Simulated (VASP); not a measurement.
# BaAlGeH (P3m1) in VASP: single point with PBEsol

Aim: the single point of BaAlGeH with PBEsol.

Program: VASP 6.6.1. These are calculated values, not measurements. Logs are shortened: lines on timing, memory, paths and dates and some standing lists are left out, and cuts for length are marked.

### Step 1. The cell of the first run

It takes space group P3m1 (No. 156, trigonal). Conventional cell: a = 4.345 Å, b = 4.345 Å, c = 5.216 Å, α = 90.00°, β = 90.00°, γ = 120.00°. Within 3.5 Å of Ba (site symmetry 3m) lie 3 H at 2.60 Å and 3 Ge at 3.45 Å and 3 Al at 3.47 Å. Within 2.3 Å of Al (site symmetry 3m) lie 1 H at 1.73 Å. Ge (site symmetry 3m) has 3 Al at 2.55 Å and 3 H at 3.31 Å and 3 Ba at 3.45 Å within 3.5 Å. Within 2.3 Å of H (site symmetry 3m) lie 1 Al at 1.73 Å.

### Step 2. Single point, PBEsol

Contents of INCAR:

```
ALGO = Normal ; EDIFF = 1E-6
ENCUT = 500 ; GGA = PS
GGA_COMPAT = False ; ISIF = 2
ISMEAR = 0 ; LASPH = True
LCHARG = False ; LREAL = False
LWAVE = False ; NBANDS = 22
NELM = 120 ; PREC = Accurate
SIGMA = 0.05
```

Contents of KPOINTS:

```
k-points
0
Gamma
  12 12 6
```

Contents of POSCAR:

```
BaAlGeH
1.0
    4.3448392139      0.0000000000      0.0000000000
   -2.1724196070      3.7627411346      0.0000000000
    0.0000000000      0.0000000000      5.2160600000
Ba Al Ge H
1 1 1 1
Direct
    0.0000000000      0.0000000000      0.0000000000
    0.6666666667      0.3333333333      0.5395000000
    0.3333333333      0.6666666667      0.4551000000
    0.6666666667      0.3333333333      0.8703000000
```

Potentials or basis: VASP PAW PBE potentials, release 64 (Ba_sv, Al, Ge_d, H).

The run is started by

```bash
cat potpaw_PBE.64/Ba_sv/POTCAR potpaw_PBE.64/Al/POTCAR potpaw_PBE.64/Ge_d/POTCAR potpaw_PBE.64/H/POTCAR > POTCAR
mpirun -np 1 vasp_std > vasp.out
```

OUTCAR:

```text
EDIFF = 1E-6
   ENCUT = 500
   GGA = PS
   ISIF = 2
   ISMEAR = 0
   LASPH = True
   LREAL = False
   NELM = 120
   PREC = Accurate

 ion  position               nearest neighbor table
   1  0.000  0.000  0.000-   4 2.60   4 2.60   4 2.60   3 3.45   3 3.45   3 3.45   2 3.47   2 3.47
                             2 3.47   2 3.77   2 3.77   2 3.77   3 3.79   3 3.79   3 3.79
   2  0.667  0.333  0.539-   4 1.73   3 2.55   3 2.55   3 2.55   1 3.47   1 3.47   1 3.47   1 3.77
                             1 3.77   1 3.77
   3  0.333  0.667  0.455-   2 2.55   2 2.55   2 2.55   1 3.45   1 3.45   1 3.45   1 3.79   1 3.79
                             1 3.79
   4  0.667  0.333  0.870-   2 1.73   1 2.60   1 2.60   1 2.60

  LATTYP: Found a hexagonal cell.
 ALAT       =     4.3448392139
 C/A-ratio  =     1.2005185332

  Lattice vectors:

 A1 = (   4.3448392139,   0.0000000000,   0.0000000000)
 A2 = (  -2.1724196070,   3.7627411346,   0.0000000000)
 A3 = (   0.0000000000,   0.0000000000,   5.2160600000)

Analysis of symmetry for initial positions (statically):
=====================================================================
 Subroutine PRICEL returns:
 Original cell was already a primitive cell.

 Routine SETGRP: Setting up the symmetry group for a
 hexagonal supercell.

 Subroutine GETGRP returns: Found  6 space group operations
 (whereof  6 operations were pure point group operations)
 out of a pool of 24 trial point group operations.

The static configuration has the point symmetry C_3v.

Analysis of symmetry for dynamics (positions and initial velocities):
=====================================================================
 Subroutine PRICEL returns:
 Original cell was already a primitive cell.

 Routine SETGRP: Setting up the symmetry group for a
 hexagonal supercell.

 Subroutine GETGRP returns: Found  6 space group operations
 (whereof  6 operations were pure point group operations)
 out of a pool of 24 trial point group operations.

The dynamic configuration has the point symmetry C_3v.

 Subroutine INISYM returns: Found  6 space group operations
 (whereof  6 operations are pure point group operations),
 and found     1 'primitive' translations

----------------------------------------------------------------------------------------

                                     Primitive cell

  volume of cell :      85.2748

  direct lattice vectors                    reciprocal lattice vectors
     4.344839214  0.000000000  0.000000000     0.230158114  0.132881849  0.000000000
    -2.172419607  3.762741135  0.000000000     0.000000000  0.265763698  0.000000000
     0.000000000  0.000000000  5.216060000     0.000000000  0.000000000  0.191715586

  length of vectors
     4.344839214  4.344839214  5.216060000     0.265763698  0.265763698  0.191715586

  position of ions in fractional coordinates (direct lattice)
     0.000000000  0.000000000  0.000000000
     0.666666667  0.333333333  0.539500000
     0.333333333  0.666666667  0.455100000
     0.666666667  0.333333333  0.870300000

  ion indices of the primitive-cell ions
   primitive index   ion index
                 1           1
                 2           2
                 3           3
                 4           4

----------------------------------------------------------------------------------------

 KPOINTS: k-points

Automatic generation of k-mesh.
 Grid dimensions read from file:
 generate k-points for:   12   12    6

 Generating k-lattice:

  Cartesian coordinates                     Fractional coordinates (reciprocal lattice)
     0.019179843  0.011073487  0.000000000     0.083333333 -0.000000000  0.000000000
     0.000000000  0.022146975  0.000000000     0.000000000  0.083333333  0.000000000
     0.000000000  0.000000000  0.031952598     0.000000000  0.000000000  0.166666667

  Length of vectors
     0.022146975  0.022146975  0.031952598

  Shift w.r.t. Gamma in fractional coordinates (k-lattice)
     0.000000000  0.000000000  0.000000000

 Subroutine IBZKPT returns following result:
 ===========================================

 Found    100 irreducible k-points:

 Following reciprocal coordinates:
            Coordinates               Weight
  0.000000  0.000000  0.000000      1.000000
  0.083333  0.000000  0.000000      6.000000
  0.166667 -0.000000  0.000000      6.000000
  0.250000  0.000000  0.000000      6.000000
  0.333333 -0.000000  0.000000      6.000000
  0.416667  0.000000  0.000000      6.000000
[... 16 lines left out ...]
  0.166667 -0.000000  0.166667      6.000000
  0.000000  0.166667  0.166667      6.000000
 [... further k-points ...]
   k-points           NKPTS =    100   k-points in BZ     NKDIM =    100   number of bands    NBANDS=     22
   number of dos      NEDOS =    301   number of ions     NIONS =      4
   total plane-waves  NPLWV =  40960
   dimension x,y,z NGX =    32 NGY =   32 NGZ =   40
   dimension x,y,z NGXF=    64 NGYF=   64 NGZF=   80
   ions per type =               1   1   1   1
   NGX,Y,Z   is equivalent  to a cutoff of  12.24, 12.24, 12.75 a.u.
   NGXF,Y,Z  is equivalent  to a cutoff of  24.49, 24.49, 25.50 a.u.
 SYSTEM =  unknown system
   PREC   = accura    normal or accurate (medium, high low for compatibility)
   ISTART =      0    job   : 0-new  1-cont  2-samecut
   ICHARG =      2    charge: 1-file 2-atom 10-const
   ISPIN  =      1    spin polarized calculation?
   LNONCOLLINEAR =      F non collinear calculations
   LSORBIT =      F    spin-orbit coupling
   LASPH  =      T    aspherical Exc in radial PAW
   ENCUT  =  500.0 eV  36.75 Ry    6.06 a.u.   7.92  7.92  9.51*2*pi/ulx,y,z
   NELM   =    120;   NELMIN=  2; NELMDL= -5     # of ELM steps
   EDIFF  = 0.1E-05   stopping-criterion for ELM
   LREAL  =      F    real-space projection
   EDIFFG = 0.1E-04   stopping-criterion for IOM
   NSW    =      0    number of steps for IOM
   IBRION =     -1    ionic relax: 0-MD 1-quasi-New 2-CG
   NFREE  =      0    steps in history (QN), initial steepest desc. (CG)
   ISIF   =      2    stress and relaxation
   ISYM   =      2    0-nonsym 1-usesym 2-fastsym
   POTIM  = 0.5000    time-step for ionic-motion
   TEBEG  =    0.0;   TEEND  =   0.0 temperature during run
   PSTRESS=    0.0 pullay stress
   NELECT =      28.0000    total number of electrons
   NUPDOWN=      -1.0000    fix difference up-down
   EMIN   =  10.00;   EMAX   =-10.00  energy-range for DOS
   EFERMI =   0.00;   METHOD = LEGACY
   ISMEAR =     0;   SIGMA  =   0.05  broadening in eV -4-tet -1-fermi 0-gaus
   EFERMI_NEDOS =   21; number of points for ismear=-14 and -15
   IALGO  =     38    algorithm
   IMIX   =      4    mixing-type and parameters
     AMIX     =   0.40;   BMIX     =  1.00
     AMIX_MAG =   1.60;   BMIX_MAG =  1.00
  volume/ion in A,a.u.               =      21.32       143.87
  Fermi-wavevector in a.u.,A,eV,Ry     =   1.129416  2.134287 17.355329  1.275581
  Thomas-Fermi vector in A             =   2.266109
   LORBIT       =      0    0 simple, 1 ext, 2 COOP (PROOUT), +10 PAW based schemes
   GGA     = PS    functional components
   LHFCALC =     F    Hartree Fock is set to
   AEXX    =    0.0000 exact exchange contribution
   IVDW    =     0    specifies the selected vdW correction
   LEPSILON=     F    determine dielectric tensor
   LRPA    =     F    only Hartree local field effects (RPA)
 non-spin polarized calculation
 Gauss-broadening in eV      SIGMA  =   0.05
  energy-cutoff  :      500.00
  volume of cell :       85.27
 maximum number of plane-waves:      2199
   NGX = 15   NGY = 15   NGZ = 19

 number of electron      28.0000001 magnetization

 Free energy of the ion-electron system (eV)
  ---------------------------------------------------
  ext. energy  EPLUGINS =         0.00000000
  ---------------------------------------------------
  free energy    TOTEN  =       -16.63097219 eV

  energy without entropy =      -16.63097219  energy(sigma->0) =      -16.63097219

 E-fermi :   3.8395     XC(G=0):  -9.5482

 val. band max:        3.5392695215   @ k =   0.0000   0.0000   0.5000
 cond. band min:       4.2731145095   @ k =   0.4167   0.0000   0.1667
 fundamental gap:      0.7338449880
 Fermi energy:         3.8394926917

 k-point     1 :       0.0000    0.0000    0.0000
  band No.  band energies     occupation
      1     -23.7467      2.00000
      2     -19.7560      2.00000
      3     -19.7560      2.00000
      4     -19.7177      2.00000
      5     -19.7177      2.00000
      6     -19.7155      2.00000
[... 14 lines left out ...]
     21       7.9249      0.00000
     22       8.0001      0.00000

 k-point     2 :       0.0833    0.0000    0.0000
  band No.  band energies     occupation
      1     -23.7435      2.00000
      2     -19.7560      2.00000
      3     -19.7558      2.00000
      4     -19.7177      2.00000
      5     -19.7177      2.00000
      6     -19.7154      2.00000
[... 14 lines left out ...]
     21       8.2024      0.00000
     22       8.2889      0.00000

 k-point     3 :       0.1667   -0.0000    0.0000
  band No.  band energies     occupation
      1     -23.7348      2.00000
      2     -19.7561      2.00000
      3     -19.7553      2.00000
      4     -19.7180      2.00000
      5     -19.7177      2.00000
      6     -19.7150      2.00000
[... 14 lines left out ...]
     21       8.7174      0.00000
     22       8.9204      0.00000
[... 476 lines left out ...]
 k-point    23 :       0.1667   -0.0000    0.1667
  band No.  band energies     occupation
      1     -23.7341      2.00000
      2     -19.7561      2.00000
      3     -19.7552      2.00000
      4     -19.7179      2.00000
      5     -19.7177      2.00000
      6     -19.7149      2.00000
[... 14 lines left out ...]
     21       8.6194      0.00000
     22       9.2995      0.00000

 k-point    24 :       0.0000    0.1667    0.1667
  band No.  band energies     occupation
      1     -23.7341      2.00000
      2     -19.7561      2.00000
      3     -19.7553      2.00000
      4     -19.7179      2.00000
      5     -19.7177      2.00000
      6     -19.7149      2.00000
[... 14 lines left out ...]
     21       8.7214      0.00000
     22       8.8319      0.00000

 [... further k-points ...]

------------------------ aborting loop because EDIFF is reached ----------------------------------------

  FORCE on cell =-STRESS in cart. coord.  units (eV):
  Direction    XX          YY          ZZ          XY          YZ          ZX
  --------------------------------------------------------------------------------------
  -------------------------------------------------------------------------------------
  Total       -0.3920221     -0.3920221     -0.4686181      0.0000000      0.0000000      0.0000000
  in kB       -7.3654703     -7.3654703     -8.8045882      0.0000000      0.0000000      0.0000000
  external PRESSURE =      -7.8451763 kB  Pullay stress =       0.0000000 kB

 VOLUME and BASIS-vectors are now :
 -----------------------------------------------------------------------------
  energy-cutoff  :      500.00
  volume of cell :       85.27
      direct lattice vectors                 reciprocal lattice vectors
     4.344839214  0.000000000  0.000000000     0.230158114  0.132881849  0.000000000
    -2.172419607  3.762741135  0.000000000     0.000000000  0.265763698  0.000000000
     0.000000000  0.000000000  5.216060000     0.000000000  0.000000000  0.191715586

 POSITION                                       TOTAL-FORCE (eV/Angst)
 -----------------------------------------------------------------------------------
      0.00000      0.00000      0.00000         0.000000      0.000000      0.007371
      2.17242      1.25425      2.81406         0.000000      0.000000     -0.110252
     -0.00000      2.50849      2.37383        -0.000000      0.000000     -0.031674
      2.17242      1.25425      4.53954         0.000000      0.000000      0.134554
 -----------------------------------------------------------------------------------
    total drift:                                0.000002     -0.000002     -0.000448

  FREE ENERGIE OF THE ION-ELECTRON SYSTEM (eV)
  ---------------------------------------------------
  free  energy   TOTEN  =       -16.6309721869 eV

  energy  without entropy=      -16.6309721869  energy(sigma->0) =      -16.63097219
```

It took 2.2 min on 1 thread of Intel Xeon (Emerald Rapids), shared host; peak memory 0.34 GiB.

What came out:

* Free energy: -16.6310 eV
* Pressure: -0.8 GPa
* Largest force: 0.135 eV/Å
* Band gap on the k mesh: 0.73 eV (least direct gap 1.18 eV)

Forces on the atoms (eV/Å):
```
Ba   0.000  0.000  0.007
Al   0.000  0.000 -0.110
Ge   0.000  0.000 -0.032
H    0.000  0.000  0.135
```

Caveat: the PAW data sets were made with another functional, which shifts forces and pressure a little; spin-orbit coupling is left out, which moves the levels of the heavy elements. As with any semilocal functional, this PBEsol gap is likely too small.
